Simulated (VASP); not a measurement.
# RbSnICl2 with AM05: from relaxation to properties

Aim: relax RbSnICl2, then compute properties on the relaxed cell. The steps: rough relaxation of the start cell, full relaxation (AM05), second relaxation, density, ELF and potential (AM05), band structure (AM05), density of states (AM05), dielectric tensor and Born charges (AM05) and elastic constants (AM05). The cell is invented: it takes the structure of a Materials Project entry for RbSnBr3 (space group 1 there), with some of its atoms replaced by other elements, volume scaled by an estimate. It may not be a known or stable phase.

Calculated with VASP 6.6.1; AM05; plane waves and PAW (I, Sn_d, Rb_sv, Cl); invented cell.

## Step 1: Set-up

Before any relaxation, the start is as follows. The structure is triclinic, space group P1 (No. 1). The conventional cell has a = 5.900 Å, b = 5.901 Å, c = 5.990 Å, α = 92.56°, β = 91.04°, γ = 90.27°. Nearest to I lie 2 Sn at 2.80 to 3.10 Å and 3 Rb at 3.67 to 4.70 Å. Nearest to Sn lie 3 Cl at 2.77 to 3.08 Å and 2 I at 2.80 to 3.10 Å. Rb has 7 Cl at 3.67 to 4.58 Å and 3 I at 3.67 to 4.70 Å and 2 Sn at 4.71 to 4.76 Å nearest. Cl has 2 Sn at 2.77 to 3.23 Å and 2 Rb at 3.91 to 4.17 Å nearest. Nearest to Cl lie 2 Sn at 2.82 to 3.08 Å and 2 Rb at 3.67 to 3.76 Å. It derives from RbSnBr3. it takes the structure of a Materials Project entry for RbSnBr3 (space group 1 there), with some of its atoms replaced by other elements, volume scaled by an estimate. Farther neighbours and most contacts between anions are not listed.

Structure file:

```cif
data_structure
_symmetry_space_group_name_H-M 'P 1'
_symmetry_Int_Tables_number 1
_cell_length_a 5.8996
_cell_length_b 5.9008
_cell_length_c 5.9904
_cell_angle_alpha 92.563
_cell_angle_beta 91.042
_cell_angle_gamma 90.270
_cell_volume 208.29
loop_
_atom_site_label
_atom_site_type_symbol
_atom_site_fract_x
_atom_site_fract_y
_atom_site_fract_z
_atom_site_occupancy
I1 I 0.49877 0.97122 0.55407 1
Sn2 Sn 0.49290 0.49562 0.53660 1
Rb3 Rb 0.01366 0.01902 0.92789 1
Cl4 Cl 0.47671 0.49323 0.99806 1
Cl5 Cl 0.97161 0.49224 0.55319 1
```

## Step 2: Rough relaxation of the start cell

The start is only an estimate, so a cheap relaxation brings it near a minimum before any careful run. AM05 is built from the electron gas and the surface model, and does well on lattice constants.

Contents of INCAR:

```
SYSTEM = RbSnICl2
PREC = Normal
ENCUT = 400
EDIFF = 1E-05
NELM = 60
ISMEAR = 0
SIGMA = 0.05
LREAL = .FALSE.
ALGO = Fast
GGA = AM
NBANDS = 28
LORBIT = 11
LWAVE = .FALSE.
LCHARG = .FALSE.
KPAR = 2
IBRION = 2
NSW = 40
ISIF = 3
EDIFFG = -0.04
```

Contents of POSCAR:

```
RbSnICl2
1.0
    5.8996270000      0.0000000000      0.0000000000
   -0.0277700000      5.9007020000      0.0000000000
   -0.1089420000     -0.2684030000      5.9833850000
I Sn Rb Cl
1 1 1 2
Direct
    0.4987670000      0.9712190000      0.5540730000
    0.4928980000      0.4956190000      0.5365950000
    0.0136640000      0.0190180000      0.9278870000
    0.4767150000      0.4932260000      0.9980610000
    0.9716110000      0.4922420000      0.5531870000
```

Contents of KPOINTS:

```
Automatic mesh
0
Gamma
3 3 3
0 0 0
```

Potentials, in the order of the species: I, Sn_d, Rb_sv and Cl (PBE family, release 64).

Launch:

```console
$ mpirun -np 2 vasp_std
```

Output:

```text
[banner, memory and clock lines left out]
running    2 mpi-ranks, on    1 nodes
[...]
|                                                                             |
|               ----> ADVICE to this user running VASP <----                  |
|                                                                             |
|     You enforced a specific xc type in the INCAR file but a different       |
|     [... a line on the potential file left out ...]
|     I HOPE YOU KNOW WHAT YOU ARE DOING!                                     |
|                                                                             |

 LDA part: xc-table for (Slater+PW92), standard interpolation
 POSCAR, INCAR and KPOINTS ok, starting setup
[...]
entering main loop
       N       E                     dE             d eps       ncg     rms          rms(c)
DAV:   1     0.334792677946E+03    0.33479E+03   -0.16735E+04   784   0.122E+03
DAV:   2     0.245017307221E+02   -0.31029E+03   -0.30066E+03   940   0.287E+02
DAV:   3    -0.144815537804E+02   -0.38983E+02   -0.38721E+02   904   0.120E+02
DAV:   4    -0.165447189446E+02   -0.20632E+01   -0.20571E+01  1288   0.287E+01
[...]
RMM:  13    -0.158790085150E+02   -0.61150E-04   -0.37394E-04  1032   0.912E-02    0.123E-02
RMM:  14    -0.158790331672E+02   -0.24652E-04   -0.22821E-04   900   0.621E-02    0.655E-03
RMM:  15    -0.158790453899E+02   -0.12223E-04   -0.11544E-04   794   0.476E-02    0.504E-03
WARNING in EDDRMM: call to ZHEGV failed, returncode =   6  3     19
RMM:  16    -0.158790558174E+02   -0.10428E-04   -0.11241E-04   729   0.429E-02    0.262E-03
WARNING in EDDRMM: call to ZHEGV failed, returncode =   8  4     18
RMM:  17    -0.158790633046E+02   -0.74872E-05   -0.84927E-05   711   0.359E-02
   1 F= -.15879063E+02 E0= -.15879063E+02  d E =-.158791E+02
[... from here on, the cycles between the ionic steps are left out ...]
   2 F= -.16060323E+02 E0= -.16060323E+02  d E =-.181260E+00
   4 F= -.16113615E+02 E0= -.16113615E+02  d E =-.234551E+00
   7 F= -.16125043E+02 E0= -.16125043E+02  d E =-.114278E-01
  10 F= -.16163800E+02 E0= -.16163800E+02  d E =-.191206E-01
  13 F= -.16185543E+02 E0= -.16185543E+02  d E =-.408633E-01
  16 F= -.16194398E+02 E0= -.16194398E+02  d E =-.885480E-02
  19 F= -.16206569E+02 E0= -.16206569E+02  d E =-.741171E-02
  22 F= -.16211939E+02 E0= -.16211939E+02  d E =-.537037E-02
  25 F= -.16216241E+02 E0= -.16216241E+02  d E =-.272089E-02
  28 F= -.16221619E+02 E0= -.16221619E+02  d E =-.809883E-02
  31 F= -.16232056E+02 E0= -.16232056E+02  d E =-.104372E-01
[...]
WARNING in EDDRMM: call to ZHEGV failed, returncode =   6  3     20
  34 F= -.16259889E+02 E0= -.16259889E+02  d E =-.278332E-01
  37 F= -.16292322E+02 E0= -.16292322E+02  d E =-.324333E-01
  39 F= -.16290755E+02 E0= -.16290755E+02  d E =-.308664E-01
  40 F= -.16292964E+02 E0= -.16292964E+02  d E =-.330751E-01
[...]
opt :   3.9435  next Energy=   -16.293099 (dE=-0.332E-01)
```

Elapsed: 5.2 min, on 2 MPI ranks of AMD EPYC 9R14 (Zen 4), shared host; peak memory 0.37 GiB.

The logs omit lines about the potential files and the build; timing stands in the text.

OUTCAR, selected parts (step 2):

```text
 k-point     1 :       0.0000    0.0000    0.0000
  band No.  band energies     occupation
    ...
     18      -1.1195      2.00000
     19      -1.0545      2.00000
     20      -0.6380      2.00000
     21      -0.1911      2.00000
     22      -0.1690      2.00000
     23       4.7258      0.00000
     24       6.2735      0.00000
     25       6.7432      0.00000
     26       6.7977      0.00000
     27       6.8611      0.00000
    ...

  Total       -0.2708486      0.1132625     -0.5084844      0.0634794      0.1422815      0.1291551
  in kB       -2.2356421      0.9348926     -4.1971385      0.5239723      1.1744216      1.0660737
  external PRESSURE =      -1.8326293 kB  Pullay stress =       0.0000000 kB

 POSITION                                       TOTAL-FORCE (eV/Angst)
 -----------------------------------------------------------------------------------
      2.66933      5.92653      2.99309        -0.008592     -0.042604     -0.039283
      2.63737      2.80946      2.91754         0.006014      0.041066     -0.006732
      5.50209      0.75992      0.04636        -0.009648      0.040676      0.013779
      2.67473      2.74305      0.13672         0.031465      0.016791      0.025589
     -0.05064      2.74845      2.89756        -0.019239     -0.055928      0.006647
 -----------------------------------------------------------------------------------
    total drift:                               -0.002657      0.020293      0.009662

  FREE ENERGIE OF THE ION-ELECTRON SYSTEM (eV)
  ---------------------------------------------------
  free  energy   TOTEN  =       -16.2929640389 eV

  energy  without entropy=      -16.2929640389  energy(sigma->0) =      -16.29296404

[... 19 further parts left out ...]
[key lines of the parts left out:]
E-fermi :   1.0767
```

CONTCAR:

```
RbSnICl2
   1.00000000000000
     5.5859644187037540   -0.0236591336400545    0.0066626209038478
    -0.0503286582016249    6.2135324019695970    0.0808780233081388
    -0.0947684300615341   -0.1976001218084233    5.5898991278357801
  I               Sn              Rb              Cl
     1     1     1     2
Direct
     0.4954597793218966    0.9722577829616951    0.5207885330909654
     0.4851101349165755    0.4703628528489069    0.5145468654083246
     0.9862119207272342    0.1262241064279161    0.0052909184894958
     0.4831259408670043    0.4438594475573807    0.0174609627690008
     0.0037472241672869    0.4586198102040965    0.5117157202422135
```

The relaxation used up its NSW steps before forces and stress met EDIFFG.

The next step goes on from the cell that it reached.

(Part 1 of 6 ends here.)

[Lines on the potential files, build, host, timing and source positions are cut from VASP's logs without a mark.]

[Logs are printed without paths, hosts, clocks, repeated set-up lines and the standing remarks that a program may print on its own settings, such as how far it seeks lower states.]

[Hosts, paths, dates, database ids (printed as entryN), source tags and the programs' standing remarks are cut or masked in the printed files.]

[A measured line is paired with the nearest computed mode of its activity, which favours agreement.]

[In band tables of VASP the shares of atoms and orbitals are scaled to a sum of 1 inside the atoms' spheres.]
